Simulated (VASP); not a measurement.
# ZnCu2SnS4: S into a neighbouring S vacancy, part 2 of 4

Aim: the barrier for one hop in ZnCu2SnS4: S into a neighbouring S vacancy. The start is a cell from a database of measured crystal structures.

VASP 6.6.1; LDA, no spin polarisation; plane waves and PAW (Sn, Zn, Cu, S).

So far. Step 2 (Relax the host): The run ended after 8 ionic steps, 0.241 eV below its first step, once forces and stress met EDIFFG = -0.02. The relaxed cell has a = 5.325, c = 10.632 Å (conventional setting).

### Step 3. Relax the host again, on a new basis

The volume changed by more than 5 %, so the plane waves of the start no longer fit; a second relaxation removes that error.

INCAR reads:

```
SYSTEM = ZnCu2SnS4
PREC = Accurate
ENCUT = 390
EDIFF = 1E-06
NELM = 120
ISMEAR = 0
SIGMA = 0.1
LREAL = .FALSE.
ALGO = Normal
GGA = CA
NBANDS = 39
LASPH = .TRUE.
LORBIT = 11
LWAVE = .FALSE.
LCHARG = .FALSE.
KPAR = 3
IBRION = 2
NSW = 30
ISIF = 3
EDIFFG = -0.02
POTIM = 0.4
```

POSCAR reads:

```
ZnCu2SnS4
1.0
   -2.6626997803      2.6626997803      5.3158132472
    2.6626997803     -2.6626997803      5.3158132472
    2.6626997803      2.6626997803     -5.3158132472
Sn Zn Cu S
1 1 2 4
Direct
    0.5000000000      0.5000000000      0.0000000000
    0.2500000000      0.7500000000      0.5000000000
    0.7500000000      0.2500000000      0.5000000000
    0.0000000000      0.0000000000      0.0000000000
    0.6390750471      0.6302336905      0.5301382732
    0.8910632260      0.3609249529      0.9911586434
    0.1000954173      0.1089367740      0.4698617268
    0.3697663095      0.8999045827      0.0088413566
```

KPOINTS reads:

```
Automatic mesh
0
Gamma
5 5 5
0 0 0
```

Potentials, in the order of the species: Sn, Zn, Cu and S (LDA family, release 64).

Started as:

```sh
mpirun -np 3 vasp_std
```

The log of the run:

```text
[... set-up lines as in an earlier step ...]
 entering main loop
       N       E                     dE             d eps       ncg     rms          rms(c)
DAV:   1     0.489892140884E+03    0.48989E+03   -0.22448E+04  1638   0.147E+03
DAV:   2     0.271663819155E+02   -0.46273E+03   -0.44191E+03  1694   0.367E+02
DAV:   3    -0.372687648128E+02   -0.64435E+02   -0.62596E+02  2221   0.154E+02
DAV:   4    -0.411964334776E+02   -0.39277E+01   -0.39000E+01  2397   0.388E+01
DAV:   5    -0.413352277039E+02   -0.13879E+00   -0.13867E+00  2328   0.683E+00    0.184E+01
DAV:   6    -0.408594411361E+02    0.47579E+00   -0.43161E+01  2518   0.127E+02    0.134E+01
DAV:   7    -0.383856587610E+02    0.24738E+01   -0.12665E+01  2268   0.104E+02    0.854E+00
DAV:   8    -0.386380629043E+02   -0.25240E+00   -0.45978E+00  2444   0.291E+01    0.421E+00
DAV:   9    -0.384755189840E+02    0.16254E+00   -0.14187E+00  2173   0.258E+01    0.722E-01
DAV:  10    -0.384729874107E+02    0.25316E-02   -0.10201E-01  2533   0.637E+00    0.293E-01
DAV:  11    -0.384735931412E+02   -0.60573E-03   -0.13089E-02  2630   0.214E+00    0.218E-01
DAV:  12    -0.384735729233E+02    0.20218E-04   -0.18511E-03  2598   0.121E+00    0.932E-02
DAV:  13    -0.384735336973E+02    0.39226E-04   -0.33813E-04  2423   0.248E-01    0.615E-02
DAV:  14    -0.384734872122E+02    0.46485E-04   -0.17983E-04  2613   0.332E-01    0.212E-02
DAV:  15    -0.384734908534E+02   -0.36412E-05   -0.49393E-05  2439   0.667E-02    0.829E-03
DAV:  16    -0.384734908826E+02   -0.29273E-07   -0.19933E-06  1402   0.272E-02
   1 F= -.38473491E+02 E0= -.38473216E+02  d E =-.384735E+02
 curvature:   0.00 expect dE= 0.000E+00 dE for cont linesearch  0.000E+00
 trial: gam= 0.00000 g(F)=  0.172E-04 g(S)=  0.757E-04 ort = 0.000E+00 (trialstep = 0.100E+01)
 search vector abs. value=  0.928E-04
 reached required accuracy - stopping structural energy minimisation
```

Run time: 21 s. Hardware: 3 MPI ranks of Intel Xeon 6975P-C (Granite Rapids), shared host; peak memory 0.77 GiB; 60 s of CPU time.

OUTCAR, selected parts (step 3):

```text
  LATTYP: Found a body centered tetragonal cell.
 ALAT       =     5.3253995606
 C/A-ratio  =     1.9963997768

The static configuration has the point symmetry S_4 .

 Found     21 irreducible k-points:

   dimension x,y,z NGX =    42 NGY =   42 NGZ =   42
   dimension x,y,z NGXF=    84 NGYF=   84 NGZF=   84

   ENCUT  =  390.0 eV  28.66 Ry    5.35 a.u.  10.49 10.49 10.49*2*pi/ulx,y,z

   NELECT =      62.0000    total number of electrons

 E-fermi :   4.9750

 k-point     1 :       0.0000    0.0000    0.0000
  band No.  band energies     occupation
    ...
     27       2.8759      2.00000
     28       3.0832      2.00000
     29       4.8309      1.95842
     30       4.8309      1.95842
     31       4.8811      1.81601
     32       5.0531      0.26928
     33       6.6175      0.00000
     34       7.5578      0.00000
     35       8.4885      0.00000
     36       8.4885      0.00000
    ...

 k-point     2 :       0.2000    0.0000    0.0000
  band No.  band energies     occupation
    ...
     27       3.0547      2.00000
     28       3.2215      2.00000
     29       3.9677      2.00000
     30       4.4522      2.00000
     31       4.7003      1.99990
     32       5.9253      0.00000
     33       7.2205      0.00000
     34       7.8680      0.00000
     35       8.1728      0.00000
     36       8.3556      0.00000
    ...

  Total       -0.0885497     -0.0885497     -0.0027246     -0.0000000      0.0000000      0.0000000
  in kB       -0.9410738     -0.9410738     -0.0289561     -0.0000002      0.0000000      0.0000000
  external PRESSURE =      -0.6370346 kB  Pullay stress =       0.0000000 kB

  energy-cutoff  :      390.00
  volume of cell :      150.76
      direct lattice vectors                 reciprocal lattice vectors
    -2.662699780  2.662699780  5.315813247     0.000000000  0.187779337  0.094058985
     2.662699780 -2.662699780  5.315813247     0.187779337  0.000000000  0.094058985
     2.662699780  2.662699780 -5.315813247     0.187779337  0.187779337  0.000000000

 POSITION                                       TOTAL-FORCE (eV/Angst)
 -----------------------------------------------------------------------------------
      0.00000      0.00000      5.31581         0.000000     -0.000000     -0.000000
      2.66270      0.00000      2.65791         0.000000     -0.000000      0.000000
      0.00000      2.66270      2.65791         0.000000     -0.000000      0.000000
      0.00000      0.00000      0.00000        -0.000000     -0.000000      0.000000
      1.38806      1.43514      3.92929        -0.007521      0.000356      0.007379
      1.22756      4.05076      1.38652        -0.000356     -0.007521     -0.007379
      1.27464      1.22756     -1.38652         0.007521     -0.000356      0.007379
      1.43514     -1.38806      6.70233         0.000356      0.007521     -0.007379
 -----------------------------------------------------------------------------------
    total drift:                               -0.000000      0.000001      0.000000

  FREE ENERGIE OF THE ION-ELECTRON SYSTEM (eV)
  ---------------------------------------------------
  free  energy   TOTEN  =       -38.4734908826 eV

  energy  without entropy=      -38.4729410036  energy(sigma->0) =      -38.47321594

 total charge
# of ion       s       p       d       tot
------------------------------------------
    1        1.346   1.673   0.324   3.343
    2        0.559   0.531   9.800  10.890
    3        0.407   0.443   9.259  10.109
    4        0.408   0.440   9.257  10.105
    5        1.327   2.383   0.000   3.711
    6        1.327   2.383   0.000   3.711
    7        1.327   2.383   0.000   3.711
    8        1.327   2.383   0.000   3.711
--------------------------------------------------
tot          8.029  12.621  28.640  49.289

[... 3 parts as in an earlier step ...]

[... 7 further parts left out ...]
```

Little changed from the start: no atom moved by 0.005 Å and no cell edge by 0.1 %.

This step gave:

```
electronic cycles              : 16
free energy (TOTEN)            : -38.47 eV
energy at zero smearing        : -38.47 eV
gap on the k-mesh              : 0.1720 eV
least direct gap on the k-mesh : 0.1720 eV
```

The start already met the threshold, so nothing moved.

### Step 4. Relax the start

System of this step: Zn2Cu4Sn2S7. The cell holds 15 atoms: 2 Sn, 2 Zn, 4 Cu and 7 S. Its edges and angles: a = 6.514 Å, b = 6.514 Å, c = 13.029 Å, α = 131.7°, β = 131.7°, γ = 70.6°. It derives from ZnCu2SnS4. Nearest the centre at fractional (0.870, 0.870, 0.500): Cu8 at 1.41 Å, S13 at 1.74 Å, Zn3 at 2.94 Å, Zn4 at 2.95 Å, Cu6 at 2.96 Å, Cu5 at 2.97 Å, S10 at 3.24 Å, S15 at 3.24 Å.

A path needs two true minima; the start is relaxed with symmetry off.

INCAR reads:

```
SYSTEM = Zn2Cu4Sn2S7
PREC = Normal
ENCUT = 300
EDIFF = 1E-05
NELM = 120
ISMEAR = 1
SIGMA = 0.15
LREAL = Auto
ALGO = Fast
GGA = CA
NBANDS = 74
LASPH = .TRUE.
LORBIT = 11
LWAVE = .FALSE.
LCHARG = .FALSE.
KPAR = 3
IBRION = 2
NSW = 60
ISIF = 2
EDIFFG = -0.05
POTIM = 0.4
MAXMIX = 40
ISYM = 0
```

POSCAR reads:

```
Zn2Cu4Sn2S7
1.0
   -2.6626997803      2.6626997803      5.3158132472
    2.6626997803     -2.6626997803      5.3158132472
    5.3253995606      5.3253995606    -10.6316264944
Sn Zn Cu S
2 2 4 7
Direct
    0.5037072697      0.5019194829      0.0021917648
    0.5042398533      0.4959455908      0.4992530112
    0.2528682656      0.7486692517      0.2500829325
    0.2511352076      0.7521331055      0.7506056911
    0.7484812245      0.2463272297      0.2483111802
    0.7495990161      0.2516988552      0.7511990994
   -0.0009505909     -0.0029212082     -0.0019512164
    0.0067537983      0.0008587787      0.5019124591
    0.6316519163      0.6197229069      0.7564309571
    0.8922744024      0.3597482018      0.4951877127
    0.8861765927      0.3681683372      0.9974680401
    0.1037715079      0.1178559213      0.2399811410
    0.0942209593      0.1073214098      0.7308709210
    0.3638716103      0.8990287224      0.0023206707
    0.3660333494      0.8994491529      0.5025113468
```

KPOINTS reads:

```
Automatic mesh
0
Gamma
4 4 4
0 0 0
```

Started as:

```sh
mpirun -np 3 vasp_std
```

The log of the run:

```text
[banner, memory and clock lines left out]
running    3 mpi-ranks, on    1 nodes
 distrk:  each k-point on    1 cores,    3 groups
 distr:  one band on    1 cores,    1 groups

 POSCAR found type information on POSCAR SnZnCuS
 POSCAR found :  4 types and      15 ions
 LDA part: xc-table for (Slater(with rela. corr.)+CA(PZ))
 , standard interpolation
 POSCAR, INCAR and KPOINTS ok, starting setup
 FFT: planning ... GRIDC
 FFT: planning ... GRID_SOFT
 FFT: planning ... GRID
 WAVECAR not read
 entering main loop
       N       E                     dE             d eps       ncg     rms          rms(c)
DAV:   1     0.896067382158E+03    0.89607E+03   -0.35106E+04  5328   0.119E+03
DAV:   2     0.703180054565E+02   -0.82575E+03   -0.78947E+03  5476   0.340E+02
DAV:   3    -0.629620723709E+02   -0.13328E+03   -0.12863E+03  6842   0.154E+02
DAV:   4    -0.744060111469E+02   -0.11444E+02   -0.11310E+02  8344   0.479E+01
DAV:   5    -0.746256401372E+02   -0.21963E+00   -0.21911E+00  8248   0.767E+00    0.241E+01
RMM:   6    -0.728021349618E+02    0.18235E+01   -0.66477E+01  5339   0.600E+01    0.162E+01
RMM:   7    -0.691481228928E+02    0.36540E+01   -0.22503E+01  5758   0.361E+01    0.984E+00
RMM:   8    -0.693667325659E+02   -0.21861E+00   -0.39860E+00  6370   0.758E+00    0.350E+00
RMM:   9    -0.692635647465E+02    0.10317E+00   -0.13183E+00  5921   0.683E+00    0.173E+00
RMM:  10    -0.692439404262E+02    0.19624E-01   -0.47958E-01  5973   0.377E+00    0.849E-01
RMM:  11    -0.692524837339E+02   -0.85433E-02   -0.22069E-01  6981   0.182E+00    0.585E-01
RMM:  12    -0.692552605639E+02   -0.27768E-02   -0.40434E-02  6549   0.643E-01    0.344E-01
RMM:  13    -0.692540649894E+02    0.11956E-02   -0.71094E-03  5673   0.540E-01    0.185E-01
RMM:  14    -0.692542683859E+02   -0.20340E-03   -0.44813E-03  6447   0.318E-01    0.914E-02
RMM:  15    -0.692540794266E+02    0.18896E-03   -0.13821E-03  6494   0.146E-01    0.459E-02
RMM:  16    -0.692540947742E+02   -0.15348E-04   -0.34285E-04  6564   0.612E-02    0.374E-02
RMM:  17    -0.692540893683E+02    0.54060E-05   -0.46433E-05  4410   0.487E-02
   1 F= -.69254089E+02 E0= -.69257200E+02  d E =-.692541E+02
 curvature:   0.00 expect dE= 0.000E+00 dE for cont linesearch  0.000E+00
 trial: gam= 0.00000 g(F)=  0.478E+00 g(S)=  0.000E+00 ort = 0.000E+00 (trialstep = 0.100E+01)
 search vector abs. value=  0.478E+00
 bond charge predicted
       N       E                     dE             d eps       ncg     rms          rms(c)
DAV:   1    -0.695144727877E+02   -0.26038E+00   -0.13831E+01  5632   0.124E+01    0.209E+00
RMM:   2    -0.696082351976E+02   -0.93762E-01   -0.10754E+00  6489   0.555E+00    0.967E-01
RMM:   3    -0.696189117269E+02   -0.10677E-01   -0.28865E-01  6674   0.218E+00    0.631E-01
RMM:   4    -0.696187212333E+02    0.19049E-03   -0.40350E-02  6987   0.947E-01    0.633E-01
RMM:   5    -0.696181346025E+02    0.58663E-03   -0.79180E-03  6807   0.323E-01    0.518E-01
RMM:   6    -0.696190870905E+02   -0.95249E-03   -0.20912E-02  6325   0.567E-01    0.549E-01
RMM:   7    -0.696164165861E+02    0.26705E-02   -0.43484E-03  5498   0.424E-01    0.188E-01
RMM:   8    -0.696161836389E+02    0.23295E-03   -0.42492E-03  5716   0.180E-01    0.623E-02
RMM:   9    -0.696161759250E+02    0.77139E-05   -0.58117E-04  5302   0.168E-01    0.304E-02
RMM:  10    -0.696162095697E+02   -0.33645E-04   -0.21774E-04  5450   0.843E-02    0.416E-02
RMM:  11    -0.696161976812E+02    0.11889E-04   -0.15311E-04  5113   0.386E-02    0.811E-03
RMM:  12    -0.696161968833E+02    0.79788E-06   -0.25372E-05  3659   0.255E-02
   2 F= -.69616197E+02 E0= -.69616755E+02  d E =-.362108E+00
[... from here on, the cycles between the ionic steps are left out ...]
   3 F= -.69747513E+02 E0= -.69748057E+02  d E =-.493424E+00
   4 F= -.69753159E+02 E0= -.69753733E+02  d E =-.499070E+00
   5 F= -.69846697E+02 E0= -.69847243E+02  d E =-.935374E-01
   6 F= -.69916738E+02 E0= -.69917156E+02  d E =-.163579E+00
   7 F= -.70002568E+02 E0= -.70002953E+02  d E =-.858299E-01
   8 F= -.70117414E+02 E0= -.70117814E+02  d E =-.200676E+00
   9 F= -.70190106E+02 E0= -.70190524E+02  d E =-.726924E-01
  10 F= -.70217758E+02 E0= -.70218196E+02  d E =-.100344E+00
  11 F= -.70255541E+02 E0= -.70255984E+02  d E =-.377837E-01
  12 F= -.70263380E+02 E0= -.70263824E+02  d E =-.456219E-01
  13 F= -.70286903E+02 E0= -.70287325E+02  d E =-.235231E-01
  14 F= -.70293171E+02 E0= -.70293546E+02  d E =-.297911E-01
  15 F= -.70307388E+02 E0= -.70307733E+02  d E =-.142169E-01
  16 F= -.70307891E+02 E0= -.70308231E+02  d E =-.147201E-01
  17 F= -.70313315E+02 E0= -.70313726E+02  d E =-.542447E-02
  18 F= -.70313470E+02 E0= -.70313895E+02  d E =-.557945E-02
  19 F= -.70315619E+02 E0= -.70316032E+02  d E =-.214851E-02
  20 F= -.70315619E+02 E0= -.70316031E+02  d E =-.214838E-02
  21 F= -.70317149E+02 E0= -.70317550E+02  d E =-.153070E-02
  22 F= -.70317383E+02 E0= -.70317777E+02  d E =-.176395E-02
 curvature:  -3.62 expect dE=-0.251E-02 dE for cont linesearch -0.167E-04
 trial: gam= 0.97326 g(F)=  0.694E-03 g(S)=  0.000E+00 ort =-0.816E-04 (trialstep = 0.223E+01)
 search vector abs. value=  0.190E-02
 bond charge predicted
       N       E                     dE             d eps       ncg     rms          rms(c)
DAV:   1    -0.703163897776E+02    0.98891E-03   -0.13418E+00  5568   0.412E+00    0.178E-01
RMM:   2    -0.703181967638E+02   -0.18070E-02   -0.20839E-02  6370   0.897E-01    0.131E-01
RMM:   3    -0.703187918918E+02   -0.59513E-03   -0.64098E-03  7304   0.324E-01    0.136E-01
RMM:   4    -0.703186485201E+02    0.14337E-03   -0.40098E-04  6104   0.835E-02    0.107E-01
RMM:   5    -0.703185320573E+02    0.11646E-03   -0.22534E-04  5864   0.605E-02    0.691E-02
RMM:   6    -0.703185018584E+02    0.30199E-04   -0.15398E-04  5363   0.492E-02    0.379E-02
RMM:   7    -0.703184990636E+02    0.27948E-05   -0.49256E-05  4274   0.473E-02
  23 F= -.70318499E+02 E0= -.70318891E+02  d E =-.111647E-02
 trial-energy change:   -0.001116  1 .order   -0.001054   -0.001372   -0.000737
 step:   3.5683(harm=  4.8223)  dis= 0.00813  next Energy=   -70.318732 (dE=-0.135E-02)
 reached required accuracy - stopping structural energy minimisation
```

The job ended after 12 min (3 MPI ranks; peak memory 1.1 GiB; 35 min of CPU time).

From OUTCAR (step 4):

```text
 Found     36 irreducible k-points:

   k-points           NKPTS =     36   k-points in BZ     NKDIM =     36   number of bands    NBANDS=     74

   dimension x,y,z NGX =    28 NGY =   28 NGZ =   56
   dimension x,y,z NGXF=    56 NGYF=   56 NGZF=  112

   ENCUT  =  300.0 eV  22.05 Ry    4.70 a.u.   9.20  9.20 18.40*2*pi/ulx,y,z

   NELECT =     118.0000    total number of electrons

 E-fermi :   4.2824

 k-point     1 :       0.0000    0.0000    0.0000
  band No.  band energies     occupation
    ...
     55       3.3927      2.00000
     56       3.7265      2.00000
     57       3.9667      2.01124
     58       3.9891      2.01842
     59       4.1283      2.05541
     60       4.4159     -0.01925
     61       5.7391     -0.00000
     62       6.3676     -0.00000
     63       6.7656     -0.00000
     64       6.9675     -0.00000
    ...

 k-point     2 :       0.2500    0.0000    0.0000
  band No.  band energies     occupation
    ...
     55       2.9914      2.00000
     56       3.2599      2.00000
     57       3.4344      2.00000
     58       3.6565      2.00000
     59       3.9046      2.00213
     60       5.2317     -0.00000
     61       5.8560     -0.00000
     62       6.3771     -0.00000
     63       6.8413     -0.00000
     64       7.0643     -0.00000
    ...

  Total       -1.0809007     -1.0445361     -1.6985156      0.6877728      0.5815251      0.9732404
  in kB       -5.7437070     -5.5504721     -9.0255987      3.6546977      3.0901171      5.1716201
  external PRESSURE =      -6.7732592 kB  Pullay stress =       0.0000000 kB

  energy-cutoff  :      300.00
  volume of cell :      301.51
      direct lattice vectors                 reciprocal lattice vectors
    -2.662699780  2.662699780  5.315813247     0.000000000  0.187779337  0.094058985
     2.662699780 -2.662699780  5.315813247     0.187779337  0.000000000  0.094058985
     5.325399561  5.325399561-10.631626494     0.093889669  0.093889669  0.000000000

 POSITION                                       TOTAL-FORCE (eV/Angst)
 -----------------------------------------------------------------------------------
      0.31995      0.21762      4.93772        -0.007570      0.002952     -0.005402
      2.62641      2.66574      0.01785        -0.004206      0.007471     -0.003619
      2.75084     -0.32010      2.45516         0.003328      0.002828      0.002648
      5.34512      2.63760     -2.59236         0.008040      0.003267      0.003496
     -0.39632      2.85840      2.41344         0.014301      0.000895      0.006157
      2.66602      5.30160     -2.61594         0.014546      0.010023      0.010490
      2.61992      7.89578     -5.20343        -0.014809     -0.004754      0.008782
      2.95775      2.99936     -4.94442        -0.019142      0.000155     -0.022992
      4.03229      4.06650     -1.34677        -0.010611     -0.017253      0.000550
      1.20320      4.00481      1.47458        -0.001803      0.000294     -0.008145
      3.91784      6.53280     -4.01777         0.014621     -0.034427     -0.016517
      1.19822      1.16492     -1.27641         0.004327     -0.003525      0.021167
      3.96116      3.89741     -6.64949         0.023435      0.023044      0.007981
      6.63557      3.89952     -3.98205        -0.020347      0.001733      0.013651
      4.00296      1.27998      1.48601        -0.004111      0.007297     -0.018248
 -----------------------------------------------------------------------------------
    total drift:                               -0.029813     -0.005389      0.025913

  FREE ENERGIE OF THE ION-ELECTRON SYSTEM (eV)
  ---------------------------------------------------
  free  energy   TOTEN  =       -70.3184990636 eV

  energy  without entropy=      -70.3196734182  energy(sigma->0) =      -70.31889052

 total charge
# of ion       s       p       d       tot
------------------------------------------
    1        1.528   1.279   0.161   2.968
    2        1.360   1.658   0.317   3.335
    3        0.589   0.493   9.782  10.864
    4        0.562   0.533   9.795  10.890
    5        0.441   0.412   9.261  10.114
    6        0.407   0.436   9.261  10.104
    7        0.415   0.451   9.260  10.126
    8        0.430   0.399   9.267  10.095
    9        1.331   2.383   0.000   3.714
   10        1.324   2.402   0.000   3.726
   11        1.321   2.397   0.000   3.718
   12        1.330   2.387   0.000   3.717
   13        1.318   2.411   0.000   3.729
   14        1.316   2.415   0.000   3.731
   15        1.324   2.398   0.000   3.722
--------------------------------------------------
tot         14.996  22.453  57.103  94.552

[... 1 part as in an earlier step ...]

[... 7 further parts left out ...]
```

CONTCAR:

```
Zn2Cu4Sn2S7
   1.00000000000000
    -2.6626997803000001    2.6626997803000001    5.3158132472000004
     2.6626997803000001   -2.6626997803000001    5.3158132472000004
     5.3253995606000002    5.3253995606000002  -10.6316264944000007
  Sn              Zn              Cu              S
     2     2     4     7
Direct
     0.5053015319777781    0.5245173832196128    0.0504721607605636
     0.5022502879764289    0.4948653872522246    0.4968788230582504
     0.1708212860155536    0.7474818515270526    0.2282214984982613
     0.2514520352583359    0.7598689539468144    0.7494954649865504
     0.7637543964374006    0.1525859561803873    0.2311642223139759
     0.7494785977524675    0.2545698099875117    0.7480772388015415
     0.9932349672391090    0.0025367055113711    0.9873154202054236
     0.0981510371656641    0.0903369773516629    0.5593112818896225
     0.6369292767508530    0.6305038978423514    0.7603928561401481
     0.8907176410376992    0.3646330254364691    0.4889777338814663
     0.8488178822312339    0.3577822293489276    0.9812074517294521
     0.0986901136050696    0.1049424396510418    0.2218738831397375
     0.1064080878554879    0.1183796499608019    0.7378383191581598
     0.3577014556643527    0.8714762738472607    0.9891361105885955
     0.3801257855325626    0.8914451975365011    0.4960132461482454
```

(Part 2 of 4 ends here.)

[Lines on the potential files, build, host, timing and source positions are cut from VASP's logs without a mark.]

[Logs are printed without paths, hosts, clocks, repeated set-up lines and the standing remarks that a program may print on its own settings, such as how far it seeks lower states.]

[Hosts, paths, dates, database ids (printed as entryN), source tags and the programs' standing remarks are cut or masked in the printed files.]

[Runs that stopped without an error message from VASP are left out.]
